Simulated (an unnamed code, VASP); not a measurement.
# Cross-check of NbC (Niobocarbide) between VASP and the unnamed code, part 2 of 2

Wanted: the spread between two codes on one cell, functional and k mesh. The structure shown is the end of the unnamed-code relaxation below.

VASP 6.6.1 and the unnamed code.

So far: The structure; the unnamed code: relaxation, PBEsol; VASP: single point, PBEsol, pair 1; Side by side.

## Step 6: VASP: single point, PBEsol, pair 2

Level of this step: PBEsol; plane waves and PAW (C, Nb_sv) (VASP).

The same cell, functional, mesh and smearing now go to VASP, with its own data sets.

INCAR reads:

```
SYSTEM = NbC
PREC = Accurate
ENCUT = 600
EDIFF = 1E-06
NELM = 120
ISMEAR = 1
SIGMA = 0.2
LREAL = .FALSE.
ALGO = Normal
GGA = PS
NBANDS = 14
LASPH = .TRUE.
LORBIT = 11
LWAVE = .FALSE.
LCHARG = .FALSE.
ISIF = 2
GGA_COMPAT = .FALSE.
KPAR = 2
```

POSCAR reads:

```
NbC
1.0
    0.0603598921      2.2535172548      2.2151913202
    2.2535172548      0.0603598921      2.2151913202
    2.3138771469      2.3138771469     -0.0000000001
C Nb
1 1
Direct
    0.5000000000      0.5000000000      0.5000000000
    1.0000000000      1.0000000000      0.0000000000
```

KPOINTS reads:

```
Automatic mesh
0
Gamma
16 16 16
0 0 0
```

Potentials, in the order of the species: C and Nb_sv (PBE family, release 64).

On the command line:

```console
$ mpirun -np 2 vasp_std
```

Numbers of over 12 decimals in the logs are rounded to 6 here.

What it wrote:

```text
[banner, memory and clock lines left out]
running    2 mpi-ranks, on    1 nodes
[...]
[... a notice as in an earlier step ...]

 LDA part: xc-table for (Slater+PW92), standard interpolation
 POSCAR, INCAR and KPOINTS ok, starting setup
[...]
entering main loop
       N       E                     dE             d eps       ncg     rms          rms(c)
DAV:   1     0.154991502844E+03    0.15499E+03   -0.97979E+03 17396   0.136E+03
DAV:   2    -0.168435246508E+02   -0.17184E+03   -0.16334E+03 19950   0.449E+02
DAV:   3    -0.248859775958E+02   -0.80425E+01   -0.77059E+01 25238   0.832E+01
DAV:   4    -0.253956564037E+02   -0.50968E+00   -0.50877E+00 24720   0.202E+01
[...]
DAV:  10    -0.218072526210E+02   -0.10507E-03   -0.21031E-03 23002   0.494E-01    0.354E-02
DAV:  11    -0.218072365457E+02    0.16075E-04   -0.12261E-04 26706   0.102E-01    0.158E-02
DAV:  12    -0.218072365788E+02   -0.33139E-07   -0.43043E-06 21964   0.267E-02
   1 F= -.21807237E+02 E0= -.21806842E+02  d E =-.118418E-02
```

From OUTCAR (step 6):

```text
  Total       -1.3379549     -1.3379549     -0.0752212     -1.2636534      0.0000000      0.0000000
  in kB      -95.3456132    -95.3456132     -5.3604255    -90.0507262      0.0000000      0.0000000
  external PRESSURE =     -65.3505506 kB  Pullay stress =       0.0000000 kB

 POSITION                                       TOTAL-FORCE (eV/Angst)
 -----------------------------------------------------------------------------------
      2.31388      2.31388      2.21519         0.000000     -0.000000      0.000000
      0.00000      0.00000      0.00000        -0.000000      0.000000     -0.000000
 -----------------------------------------------------------------------------------
    total drift:                               -0.000000      0.000000      0.000000

  FREE ENERGIE OF THE ION-ELECTRON SYSTEM (eV)
  ---------------------------------------------------
  free  energy   TOTEN  =       -21.8072365788 eV

  energy  without entropy=      -21.8060524008  energy(sigma->0) =      -21.80684185

[... 1 part as in an earlier step ...]

[... 2 further parts left out ...]
[key lines of the parts left out:]
E-fermi :  12.3507
```

The run ends at a pressure of -6.54 GPa.

## Step 7: Differences

Compared:

| quantity | unnamed code | VASP | difference |
| --- | --- | --- | --- |
| pressure (GPa) | -6.00 | -6.54 | +0.53 |

## Step 8: unnamed code: relaxation, PBEsol

This run makes the geometry at which the two programs are then compared. The cell compared in this pair holds 21.91 Å³, against 22.48 Å³ for the pair before.

The structure compared here is the end of the unnamed-code relaxation.

input.yaml reads:

```yaml
crystal:
  lattice:
    - [-0.0111244094, 2.2137574627, 2.2248818721]
    - [2.2137574627, -0.0111244094, 2.2248818721]
    - [2.2026330534, 2.2026330534, 0.0]
  atoms:
    - { symbol: C, position: [0.5, 0.5, 0.5] }
    - { symbol: Nb, position: [0.0, 0.0, 0.0] }
  conventional_axes: [[0, 0, 1], [1, -1, 0], [1, 1, -1]]
kpoints:
  mp_grid: { grid: [16, 16, 16] }
hamiltonian:
  xc: pbesol
  pseudopotentials: { kind: paw, paw: { folder: soft_1 }, xc_functional: pbe }
scf:
  occupations: { method: methfessel_paxton, width: 0.2 }
output:
  forces: true
  stress: true
  eigenvalues: true
relax:
  adjacent_minimum: "off"
  f_tol: 0.001
  max_steps: 60
  cell: { stress_tol: 0.01, fix: [a, angles] }
```

On the command line:

```console
$ dft run input.yaml --threads 4 --pin off --max-ram 10240MiB --backend cpu --events-out ev --progress --plain --runs-dir out
```

What it wrote:

```text
[...]
Crystal: 2 atoms, lattice volume = 21.807 Å³
Basis set: ecut = 420 eV, 411 PW (Γ), exchange–correlation on 48×48×48 points (8 copies of the dense FFT grid, shifted against one another)
Bands: 13, of which v1, the nominal top of the filled ones, is band 9 counted from 1 (8 counted from 0)
Symmetry: 8 space group operations
[...]
k-points: 621 of 4096
[...]
k-point 620: bands = [... 5 lower, 14.7624, 15.1980, 17.7278, 17.8755, 21.1404, 22.4292, 22.4325, 25.7877, ... 4 higher]
--- Relaxed structure (5 steps of the walk, 5 accepted, 2 SCFs on fresh bases) ---
[...]
cell:  # Å, volume = 21.9149 Å³
    - [-0.015481, 2.218114, 2.227219]
    - [2.218114, -0.015481, 2.227219]
    - [2.2026330534, 2.2026330534, 4.950011283961797e-11]
  atoms:
    - { symbol: C, position: [0.5, 0.5, 0.5] }
    - { symbol: Nb, position: [0, 0, 0] }
[key lines of the parts left out:]
SCF converged after 4 iterations
Free energy (F): -4743.413200 eV
Fermi energy:    19.066554 eV
P = ⅓ Tr σ = 1.6719 GPa (16.719 kbar)
```

Elapsed: 36 s, on 4 threads of Arm Neoverse N1, shared host; peak memory 0.52 GiB.

## Step 9: VASP: single point, PBEsol, pair 3

The same cell, functional, mesh and smearing now go to VASP, with its own data sets.

INCAR is that of step 6.

POSCAR reads:

```
NbC
1.0
   -0.0154805392      2.2181135925      2.2272189460
    2.2181135925     -0.0154805392      2.2272189460
    2.2026330534      2.2026330534      0.0000000000
C Nb
1 1
Direct
    0.5000000000      0.5000000000      0.5000000000
    1.0000000000      0.0000000000      1.0000000000
```

KPOINTS is that of step 6.

On the command line:

```console
$ mpirun -np 2 vasp_std
```

What it wrote:

```text
[... set-up lines as in an earlier step ...]
 entering main loop
       N       E                     dE             d eps       ncg     rms          rms(c)
DAV:   1     0.155313316448E+03    0.15531E+03   -0.98334E+03 17412   0.136E+03
DAV:   2    -0.170025656523E+02   -0.17232E+03   -0.16352E+03 19788   0.451E+02
DAV:   3    -0.249380627012E+02   -0.79355E+01   -0.76219E+01 25192   0.832E+01
DAV:   4    -0.254270594890E+02   -0.48900E+00   -0.48814E+00 24782   0.199E+01
[...]
DAV:  10    -0.218557735238E+02   -0.13849E-03   -0.21853E-03 23124   0.503E-01    0.411E-02
DAV:  11    -0.218557544521E+02    0.19072E-04   -0.12863E-04 26642   0.112E-01    0.156E-02
DAV:  12    -0.218557537864E+02    0.66569E-06   -0.42161E-06 21748   0.249E-02
   1 F= -.21855754E+02 E0= -.21855717E+02  d E =-.111857E-03
```

Hardware: 2 MPI ranks of AMD EPYC 7R43 (Zen 3), shared host.

OUTCAR, selected parts (step 9):

```text
  Total        0.2656042      0.2656042     -0.0772872      0.3434993      0.0000000      0.0000000
  in kB       19.4180761     19.4180761     -5.6503953     25.1129121      0.0000000      0.0000000
  external PRESSURE =      11.0619190 kB  Pullay stress =       0.0000000 kB

 POSITION                                       TOTAL-FORCE (eV/Angst)
 -----------------------------------------------------------------------------------
      2.20263      2.20263      2.22722         0.000000      0.000000      0.000000
      0.00000      0.00000      0.00000         0.000000     -0.000000     -0.000000
 -----------------------------------------------------------------------------------
    total drift:                               -0.000000      0.000000      0.000000

  FREE ENERGIE OF THE ION-ELECTRON SYSTEM (eV)
  ---------------------------------------------------
  free  energy   TOTEN  =       -21.8557537864 eV

  energy  without entropy=      -21.8556419290  energy(sigma->0) =      -21.85571650

[... 1 part as in an earlier step ...]

[... 2 further parts left out ...]
[key lines of the parts left out:]
E-fermi :  12.7185
```

The run ends at a pressure of 1.11 GPa.

## Step 10: Comparison

Both answers:

| quantity | unnamed code | VASP | difference |
| --- | --- | --- | --- |
| pressure (GPa) | 1.67 | 1.11 | +0.57 |

## Step 11: Results

| Quantity | Value |
| --- | --- |
| difference in pressure (single point, PBEsol, pair 1) | 0.54 GPa |
| difference in pressure (single point, PBEsol, pair 2) | 0.53 GPa |
| difference in pressure (single point, PBEsol, pair 3) | 0.57 GPa |

In words: The difference in pressure is 0.57 GPa (single point, PBEsol, pair 3), within the 1 GPa picked in this series as the mark of a large difference. How closely two codes agree says nothing of how well the functional describes the real material.

[Lines on the potential files, build, host, timing and source positions are cut from VASP's logs without a mark.]

[Logs are printed without paths, hosts, clocks, repeated set-up lines and the standing remarks that a program may print on its own settings, such as how far it seeks lower states.]

[Hosts, paths, dates, database ids (printed as entryN), source tags and the programs' standing remarks are cut or masked in the printed files.]

[VASP runs that did not converge can be left out without a line of their own.]
